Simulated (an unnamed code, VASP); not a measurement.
# Cross-check of YN between VASP and the unnamed code

One calculation is typed for both programs; each brings its own data sets. How far apart do they land? The structure shown is the end of the unnamed-code relaxation below.

Main program and level: unnamed code; plane waves, with VASP 6.6.1 beside it; HSE06.

## (1) The starting structure

It takes space group Fm-3m (No. 225, cubic). Conventional cell: a = 4.882 Å, b = 4.882 Å, c = 4.882 Å, α = 90.00°, β = 90.00°, γ = 90.00°. Nearest to Y lie 6 N at 2.44 Å. N has 6 Y at 2.44 Å nearest. Farther neighbours and most contacts between anions are not listed.

## (2) the unnamed code: relaxation, HSE06

The unnamed code runs on its default PAW (the set named soft_2) files.

This run makes the geometry at which the two programs are then compared.

File input.yaml:

```yaml
crystal:
  lattice:
    - [0.0, 2.4385, 2.4385]
    - [2.4385, 0.0, 2.4385]
    - [2.4385, 2.4385, 0.0]
  atoms:
    - { symbol: "Y", position: [0.0, 0.0, 0.0] }
    - { symbol: "N", position: [0.5, 0.5, 0.5] }
kpoints:
  mp_grid: { grid: [6, 6, 6] }
hamiltonian:
  xc: hse06
scf:
  occupations: { method: gaussian, width: 0.01 }
output:
  forces: true
  stress: true
  eigenvalues: true
relax:
  adjacent_minimum: "off"
  f_tol: 0.005
  max_steps: 15
  cell: { stress_tol: 0.03 }
```

The run is started by

```
$ dft run input.yaml --threads 4 --pin off --max-ram 8192MiB --backend cpu --events-out ev --progress --plain --runs-dir out
```

Numbers of over 12 decimals in the logs are rounded to 6 here.

Output:

```text
Engine: dft, aarch64-unknown-linux-gnu
Pseudopotentials: kind: paw
Pseudopotential: Y, paw, valence charge 11, recommended cutoff 420 eV (normal), Y.paw
Pseudopotential: N, paw, valence charge 5, recommended cutoff 420 eV (normal), N.paw
Functional definition: HSE06
  parameter a = 0.25
  parameter omega = 0.11/bohr
  exchange = pbe_x - a*pbe_x_sr(omega) + a*exact_x_sr(omega)
  correlation = pbe_c
Crystal: 2 atoms, lattice volume = 29.000 Å³
Basis set: ecut = 420 eV, 537 PW (Γ), exchange–correlation on 48×48×48 points (8 copies of the dense FFT grid, shifted against one another)
Bands: 12, of which v1, the nominal top of the filled ones, is band 8 counted from 1 (7 counted from 0)
Symmetry: 48 space group operations
Space group: Fm-3m (ITA 225), of the structure as read, at distance tolerance 3.1e-5 Å
k-points: 16 of 216
Non-local potential: Y, projectors of the file, l = 0: 3, l = 1: 2, l = 2: 2, l = 3: 1
Non-local potential: N, projectors of the file, l = 0: 2, l = 1: 2, l = 2: 1
PAW form: soft (Blöchl's): semilocal exchange-correlation on the pseudo side does not see the compensation charge
PAW frozen core: Y, regenerated for the run's functional, and the local potential with it (the file was generated under x = pbe(κ = 0.804, μ = 0.219515), c = pbe(β = 0.066725))
PAW frozen core: N, regenerated for the run's functional, and the local potential with it (the file was generated under x = pbe(κ = 0.804, μ = 0.219515), c = pbe(β = 0.066725))
PAW one-centre angular grid: Y, 590 points (default); XC on 64 Gauss nodes
PAW one-centre angular grid: N, 110 points (default); XC on 64 Gauss nodes
Initial density: superposition of atomic densities (neutral atoms: chi_scale 0, normalization atom), corrected by the library's trained network
Initial wavefunctions: pseudopotential atomic-orbital guess
Functional: x = pbe(κ = 0.804, μ = 0.219515), c = pbe(β = 0.066725), warm-up for x = pbe(κ = 0.804, μ = 0.219515) + 0.25 (exact − pbe) at short range (hse, ω = 0.207870 Å⁻¹), c = pbe(β = 0.066725); HSE06 as pw.x's `hse` composes it (authors' and Libxc's form: `xc: wpbeh`)
SCF iter   1: F=—  HF=-4236.066067 eV  |F-HF|=—  |Δ(HF+E_count)|=         —  Δρ=1.61e-3  dr2=9.42e-4  ethr=1.77e-3  ⟨swp⟩=5.2  Hψ=771  notcnv=0
preconditioner: auto → none  [insulator: Δε(μ)=0.182 eV  Ē_g=17.023 eV  σ=0.010 eV  W_gap=1.00  n_scr=8 (ndim 8)  ℏωp=25.8 eV  f_vac=0.000  D(μ)=0.00/eV (n_scr^D=0)]
iter 2 solved again at ethr=4.29e-7 eV; its pass at ethr=5.88e-6 eV (dr2=6.86e-5 eV) is discarded
SCF iter   2: F=—  HF=-4236.066050 eV  |F-HF|=—  |Δ(HF+E_count)|=   1.64e-5  Δρ=4.48e-4  dr2=6.47e-5  ethr=4.29e-7  ⟨swp⟩=2.5  Hψ=893  notcnv=0
SCF iter   3: F=-4236.066050 eV  HF=-4236.066049 eV  |F-HF|=1.33e-6  |Δ(HF+E_count)|=   1.66e-6  Δρ=8.39e-5  dr2=8.54e-7  ethr=4.04e-7  ⟨swp⟩=3.2  Hψ=418  notcnv=0
SCF 1 stopped early in 3 iterations: F = -4236.066050 eV  dr2 = 8.54e-7
  greatest PAW one-centre occupation: 0.993 electrons in one spin orbital (limit 2), on the Y atom at site 0 (counted from 0), in its partial waves of l = 0
Initial density: handed on by an earlier stage of this run
Initial wavefunctions: those handed on with the density
Functional: x = pbe(κ = 0.804, μ = 0.219515) + 0.25 (exact − pbe) at short range (hse, ω = 0.207870 Å⁻¹), c = pbe(β = 0.066725); HSE06 as pw.x's `hse` composes it (authors' and Libxc's form: `xc: wpbeh`)
Exchange kernel: α = 0.2500, screened, ω = 0.2079 Å⁻¹, Wigner–Seitz truncation, v(0) = 1044.9317 eV·Å³, q-mesh 6×6×6, nearest image of the exchange supercell L = 20.69 Å, pair-density grid 15×15×15, without the augmentation charges, whose exchange is taken in its separable form by FFT convolution over the k-point mesh (sized by the pseudopotential files, 20×20×20 at the most), smooth part of the exact exchange by density-matrix convolution
Frozen-core exchange: fock
SCF iter   1: F=—  HF=-4238.557431 eV  |F-HF|=—  |Δ(HF+E_count)|=         —  Δρ=8.76e-3  dr2=3.70e-2  ethr=5.34e-8  ⟨swp⟩=8.3  Hψ=1119  notcnv=0
preconditioner: auto → none  [insulator: Δε(μ)=1.170 eV  Ē_g=19.234 eV  σ=0.010 eV  W_gap=1.00  n_scr=8 (ndim 8)  ℏωp=25.8 eV  f_vac=0.000  D(μ)=0.00/eV (n_scr^D=0)]
SCF iter   2: F=—  HF=-4238.549438 eV  |F-HF|=—  |Δ(HF+E_count)|=   7.99e-3  Δρ=7.95e-3  dr2=1.62e-2  ethr=5.34e-8  ⟨swp⟩=6.3  Hψ=906  notcnv=0
SCF iter   3: F=—  HF=-4238.546180 eV  |F-HF|=—  |Δ(HF+E_count)|=   3.26e-3  Δρ=2.26e-3  dr2=2.16e-3  ethr=5.34e-8  ⟨swp⟩=5.9  Hψ=782  notcnv=0
SCF iter   4: F=—  HF=-4238.553346 eV  |F-HF|=—  |Δ(HF+E_count)|=   7.17e-3  Δρ=1.45e-3  dr2=9.19e-4  ethr=5.34e-8  ⟨swp⟩=5.3  Hψ=718  notcnv=0
SCF iter   5: F=—  HF=-4238.553094 eV  |F-HF|=—  |Δ(HF+E_count)|=   2.52e-4  Δρ=2.98e-4  dr2=3.15e-5  ethr=5.34e-8  ⟨swp⟩=4.8  Hψ=581  notcnv=0
[...]
Frozen-core exchange: fock
SCF iter   1: F=—  HF=-4238.553250 eV  |F-HF|=—  |Δ(HF+E_count)|=         —  Δρ=1.38e-5  dr2=2.91e-8  ethr=1.85e-8  ⟨swp⟩=4.3  Hψ=532  notcnv=0
preconditioner: auto → none  [insulator: Δε(μ)=1.080 eV  Ē_g=19.214 eV  σ=0.010 eV  W_gap=1.00  n_scr=8 (ndim 8)  ℏωp=25.8 eV  f_vac=0.000  D(μ)=0.00/eV (n_scr^D=0)]
[...]
SCF 9 converged in 5 iterations: F = -4238.553250 eV  dr2 = 6.70e-12
[...]
Exchange kernel: α = 0.2500, screened, ω = 0.2079 Å⁻¹, Wigner–Seitz truncation, v(0) = 1044.9561 eV·Å³, q-mesh 6×6×6, nearest image of the exchange supercell L = 20.71 Å, pair-density grid 15×15×15, without the augmentation charges, whose exchange is taken in its separable form by FFT convolution over the k-point mesh (sized by the pseudopotential files, 20×20×20 at the most), smooth part of the exact exchange by density-matrix convolution
Frozen-core exchange: fock
iter 1 solved again at ethr=3.86e-11 eV; its pass at ethr=1.00e-1 eV (dr2=6.18e-9 eV) is discarded
SCF iter   1: F=—  HF=-4238.553348 eV  |F-HF|=—  |Δ(HF+E_count)|=         —  Δρ=8.39e-6  dr2=3.12e-9  ethr=3.86e-11  ⟨swp⟩=14.4  Hψ=1482  notcnv=1
preconditioner: auto → none  [insulator: Δε(μ)=1.859 eV  Ē_g=20.088 eV  σ=0.010 eV  W_gap=1.00  n_scr=8 (ndim 8)  ℏωp=25.8 eV  f_vac=0.000  D(μ)=0.00/eV (n_scr^D=0)]
SCF iter   2: F=—  HF=-4238.553348 eV  |F-HF|=—  |Δ(HF+E_count)|=   6.14e-9  Δρ=4.17e-6  dr2=1.50e-9  ethr=1.77e-11  ⟨swp⟩=3.1  Hψ=385  notcnv=0
SCF iter   3: F=—  HF=-4238.553348 eV  |F-HF|=—  |Δ(HF+E_count)|=   1.71e-9  Δρ=2.05e-6  dr2=3.82e-10  ethr=7.61e-12  ⟨swp⟩=3.1  Hψ=375  notcnv=0
SCF iter   4: F=—  HF=-4238.553348 eV  |F-HF|=—  |Δ(HF+E_count)|=   7.74e-9  Δρ=7.35e-7  dr2=1.51e-10  ethr=2.08e-12  ⟨swp⟩=4.1  Hψ=554  notcnv=0  defer=52
SCF iter   5: F=-4238.553348 eV  HF=-4238.553348 eV  |F-HF|=9.09e-13  |Δ(HF+E_count)|=  3.82e-11  Δρ=5.85e-8  dr2=5.94e-13  ethr=1.00e-12  ⟨swp⟩=4.5  Hψ=515  notcnv=0
SCF 11 converged in 5 iterations: F = -4238.553348 eV  dr2 = 5.94e-13
hybrid outer 1: dexx = +4.537e-8 eV, tail = 1.72e-10 eV
Exchange kernel: α = 0.2500, screened, ω = 0.2079 Å⁻¹, Wigner–Seitz truncation, v(0) = 1044.9561 eV·Å³, q-mesh 6×6×6, nearest image of the exchange supercell L = 20.71 Å, pair-density grid 15×15×15, without the augmentation charges, whose exchange is taken in its separable form by FFT convolution over the k-point mesh (sized by the pseudopotential files, 20×20×20 at the most), smooth part of the exact exchange by density-matrix convolution
Frozen-core exchange: fock
SCF iter   1: F=—  HF=-4238.553348 eV  |F-HF|=—  |Δ(HF+E_count)|=         —  Δρ=6.70e-7  dr2=1.33e-10  ethr=5.37e-12  ⟨swp⟩=10.5  Hψ=836  notcnv=0
preconditioner: auto → none  [insulator: Δε(μ)=1.080 eV  Ē_g=19.216 eV  σ=0.010 eV  W_gap=1.00  n_scr=8 (ndim 8)  ℏωp=25.8 eV  f_vac=0.000  D(μ)=0.00/eV (n_scr^D=0)]
SCF iter   2: F=-4238.553348 eV  HF=-4238.553348 eV  |F-HF|=9.09e-13  |Δ(HF+E_count)|=  3.46e-11  Δρ=3.89e-8  dr2=3.53e-13  ethr=1.00e-12  ⟨swp⟩=3.0  Hψ=367  notcnv=0
SCF 12 converged in 2 iterations: F = -4238.553348 eV  dr2 = 3.53e-13
  Residual-converged pass: ⟨swp⟩=4.1  Hψ=513  notcnv=0  max |occ|·‖R‖ = 7.4e-9 eV (tolerance 1.0e-8 eV)  dr2=4.30e-13  dr2_onsite=5.57e-14  max |Δocc| = 0.0e0
hybrid outer 2: dexx = +1.464e-12 eV, tail = 8.20e-13 eV, Δε = 3.04e-6 eV (about 2.26e-7 eV left of the loop's levels)
relax step   4: F+E_penalty+E_count = -4238.55334814 eV  Δ(F+E_penalty+E_count) = -9.848e-5 eV  max|allowed force component| = 3.484e-30 eV/Å  Δτ_max = 0.0000 Å  P = +0.004 GPa  Ω = 29.096 Å³  stress off target by 4.35e-3 GPa  SCF on the basis re-selected at this cell (its energy is not comparable with the rows above)  (7 SCF iters)
basis re-selected at this cell: Δ(F+E_penalty+E_count) = -9.848e-5 eV, ΔP = +0.008 GPa vs the last step (what re-selecting the basis moved, of the pressure what is left beyond the Pulay correction that the steps carried, after the strain that the cell walked since its last selection, with what the two solves' SCF thresholds leave and, on support functions, any second-order correction that the steps lacked; it is no m [...]
hybrid SCF converged: 2 outer / 7 inner (+0 warm-up), last move |dexx| = 1.46e-12 eV, tail = 8.20e-13 eV
Stability not checked: this state was not tested for a lower state beside it, because the functional holds exact exchange (a hybrid, or Hartree-Fock), whose exchange loop this test does not read (fock_operator; see scf.lower_state_search)
Free energy (F): -4238.553348 eV
Frozen-core exchange: fock
Harris-Foulkes:  -4238.553348 eV  (|F-HF|=9.09e-13)
Internal energy: -4238.553348 eV  (E = F + TS)
E sigma→0 (E₀):  -4238.553348 eV
Fermi energy:    11.958513 eV
--- Per-component energies (eV) ---
  E_band       = -76.379718
  E_kinetic    = 437.249623
  E_local      = -599.796413  (includes V_loc(G=0)·N_el)
  E_nonlocal   = 93.564358
  E_hartree    = 184.890912
  E_xc         = -188.945959
  E_vxc        = -221.570003  (∫ρ·V_xc dr)
  E_exx        = -40.759203  (= α·E_x^exact, valence–valence)
  E_paw        = -2960.459943  (= ΣΔE_a)
  E_vpaw       = -74.090793  (= ΣTr[D̂ρ^β])
  E_aug_tail   = 0.000095  (compensation charges beyond the density's cutoff)
  E_ewald      = -1163.894076
  E_core_change = -0.402741  (= ΣΔE_core)
  E_smearing   = -0.000000  (= −TS)
  E_closure    = 0.000000  (closes the sum)
  Σ components = -4238.553348   (vs F -4238.553348, Δ=9.09e-13)
--- Forces (eV/Å), atoms counted from 1 ---
  atom   1  Y     -0.00000000    -0.00000000     0.00000000
  atom   2  N      0.00000000    -0.00000000    -0.00000000
  max |Σ_I F_I| component: 3.55e-30 eV/Å
--- Stress (GPa, compression-positive) ---
        0.004351      -0.000000      -0.000000
       -0.000000       0.004351      -0.000000
       -0.000000      -0.000000       0.004351
  P = ⅓ Tr σ = 0.0044 GPa (0.044 kbar)
--- Band table (eV; the first three rows and the last of 16) ---
  k-point 0: bands = [... 4 lower, -2.9587, 11.4184, 11.4184, 11.4184, 15.7374, 15.7374, 15.7374, 16.7540]
  k-point 1: bands = [... 4 lower, -2.4476, 9.9091, 10.5729, 10.5729, 15.9077, 16.4311, 16.4311, 18.2135]
  k-point 2: bands = [... 4 lower, -1.4684, 7.8161, 9.4017, 9.4017, 16.8769, 18.0983, 18.0983, 20.0167]
  k-point 15: bands = [... 4 lower, -2.0786, 9.4684, 9.6128, 9.9743, 14.8433, 18.4833, 20.1173, 20.9341]
--- Relaxed structure (3 steps of the walk, 2 accepted, 1 SCFs on fresh bases) ---
  F+E_penalty+E_count = -4238.55334814 eV   max|allowed force component| = 3.484e-30 eV/Å   (the final SCF, on the basis selected at the relaxed cell)
  cell:  # Å, volume = 29.0955 Å³
    - [0, 2.441174, 2.441174]
    - [2.441174, 0, 2.441174]
    - [2.441174, 2.441174, 0]
  atoms:
    - { symbol: Y, position: [0, 0, 0] }
    - { symbol: N, position: [0.5, 0.5, 0.5] }
```

Elapsed: 19 s, on 4 threads of Arm Neoverse V1, shared host; peak memory 0.88 GiB.

The column dr2 measures how far the density is from self-consistency, as an energy; F and HF (Harris–Foulkes) agree once it is small.

[end of part 1 of 2]

[Lines on the potential files, build, host, timing and source positions are cut from VASP's logs without a mark.]

[Logs are printed without paths, hosts, clocks, repeated set-up lines and the standing remarks that a program may print on its own settings, such as how far it seeks lower states.]

[Hosts, paths, dates, database ids (printed as entryN), source tags and the programs' standing remarks are cut or masked in the printed files.]

[VASP runs that did not converge can be left out without a line of their own.]
